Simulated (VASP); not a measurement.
## K3BePCO7: electric field gradients with r2SCAN

K3BePCO7:

```
CELL_PARAMETERS angstrom
5.25007 0.00000 0.00000
0.00000 8.36308 0.00000
-0.62593 0.00000 9.23973
ATOMIC_POSITIONS crystal
K 0.75014 0.75000 0.91244
K 0.24919 0.99558 0.70838
K 0.24919 0.50442 0.70838
K 0.75080 0.49558 0.29162
K 0.75080 0.00442 0.29162
K 0.24986 0.25000 0.08756
Be 0.78885 0.25000 0.62149
Be 0.21115 0.75000 0.37851
P 0.73070 0.75000 0.56310
P 0.26930 0.25000 0.43690
C 0.69272 0.25000 0.89112
C 0.30728 0.75000 0.10888
O 0.23056 0.75000 0.97325
O 0.86601 0.25000 0.79139
O 0.45706 0.25000 0.84812
O 0.74448 0.90316 0.65454
O 0.74448 0.59684 0.65454
O 0.47475 0.75000 0.46410
O 0.03994 0.25000 0.53903
O 0.96006 0.75000 0.46097
O 0.52525 0.25000 0.53590
O 0.25552 0.40316 0.34546
O 0.25552 0.09684 0.34546
O 0.54294 0.75000 0.15188
O 0.13399 0.75000 0.20861
O 0.76944 0.25000 0.02675
```

```json
{
  "Program": "VASP 6.6.1",
  "Task": "electric field gradients",
  "Functional": "r2SCAN",
  "Potentials or basis": "VASP PAW PBE potentials, release 64 (K_sv, Be, P, C, O)",
  "Cutoff": "520 eV",
  "k mesh": "4 × 3 × 3",
  "Occupations": "fermi-dirac, width 0.02 eV",
  "Spin": "no spin polarisation",
  "Dipole correction": "no",
  "Further INCAR settings": "LREAL = Auto; ALGO = Normal; EDIFF = 1e-08; NBANDS = 99"
}
```

```
Pressure                                : -3.0 GPa
Largest force                           : 0.707 eV/Å
Band gap on the k mesh                  : 4.56 eV
Largest electric field gradient by atom : K +50.0, -23.3 (each value once); Be +14.6; P -42.7; C +39.5; O -133.0, +128.5, -137.2, +83.2, +107.3, +105.3 (each value once) V/Å²
```

Forces in eV/Å, atoms in the order of the input:
```
K    0.026  0.000 -0.059
K   -0.001  0.091 -0.111
K   -0.001 -0.091 -0.111
K    0.001  0.091  0.111
K    0.001 -0.091  0.111
K   -0.026  0.000  0.059
Be   0.049  0.000 -0.098
Be  -0.049  0.000  0.098
P   -0.005  0.000  0.048
P    0.005  0.000 -0.048
C    0.021  0.000  0.003
C   -0.021  0.000 -0.003
O    0.168  0.000  0.489
O   -0.397  0.000  0.071
O    0.193  0.000  0.073
O   -0.015 -0.602 -0.372
O   -0.015  0.602 -0.372
O    0.466  0.000  0.222
O    0.495  0.000 -0.312
O   -0.495  0.000  0.312
O   -0.466  0.000 -0.222
O    0.015 -0.602  0.372
O    0.015  0.602  0.372
O   -0.193  0.000 -0.073
O    0.397  0.000 -0.071
O   -0.168  0.000 -0.489
```

Stress tensor (GPa, compression positive):
```
-3.37  0.00 -0.04
 0.00 -2.21  0.00
-0.04  0.00 -3.34
```

Levels at points of the mesh, in eV from the valence-band top:
```tsv
k point	band 78	band 79	band 80	band 81	band 82	band 83
(0.00, 0.00, 0.00)	-0.23	-0.01	0.00	4.56	6.11	6.30
(0.50, 0.00, 0.00)	-0.23	-0.12	-0.11	5.95	6.09	6.29
```

Electric field gradients, principal values (V/Å²):
| atom | least | middle | greatest (by size) |
| --- | --- | --- | --- |
| 1 K | -9.027 | -40.984 | 50.011 |
| 2 K | 1.175 | 22.164 | -23.338 |
| 3 K | 1.175 | 22.164 | -23.338 |
| 4 K | 1.175 | 22.164 | -23.338 |
| 5 K | 1.175 | 22.164 | -23.338 |
| 6 K | -9.027 | -40.984 | 50.011 |
| 7 Be | -5.072 | -9.550 | 14.622 |
| 8 Be | -5.072 | -9.550 | 14.622 |
| 9 P | 7.310 | 35.436 | -42.746 |
| 10 P | 7.310 | 35.436 | -42.746 |
| 11 C | -11.249 | -28.210 | 39.458 |
| 12 C | -11.249 | -28.210 | 39.458 |
| 13 O | 9.666 | 123.303 | -132.970 |
| 14 O | -32.375 | -96.108 | 128.484 |
| 15 O | 22.576 | 114.653 | -137.229 |
| 16 O | -38.881 | -44.356 | 83.237 |
| 17 O | -38.881 | -44.356 | 83.237 |
| 18 O | -50.692 | -56.561 | 107.253 |
| 19 O | -45.825 | -59.466 | 105.291 |
| 20 O | -45.825 | -59.466 | 105.291 |
| 21 O | -50.692 | -56.561 | 107.253 |
| 22 O | -38.881 | -44.356 | 83.237 |
| 23 O | -38.881 | -44.356 | 83.237 |
| 24 O | 22.576 | 114.653 | -137.229 |
| 25 O | -32.375 | -96.108 | 128.484 |
| 26 O | 9.666 | 123.303 | -132.970 |

Wall time 51 min on 1 thread of Intel(R) Xeon(R) Platinum 8488C (Sapphire Rapids) (shared host), peak memory 0.67 GiB.

Caveat: without QUAD_EFG the Cq values of the log hold for a quadrupole moment of 1 mb, not for the nuclei; the PAW data sets were made with another functional, which shifts forces and pressure a little. A k mesh can miss the band edges.
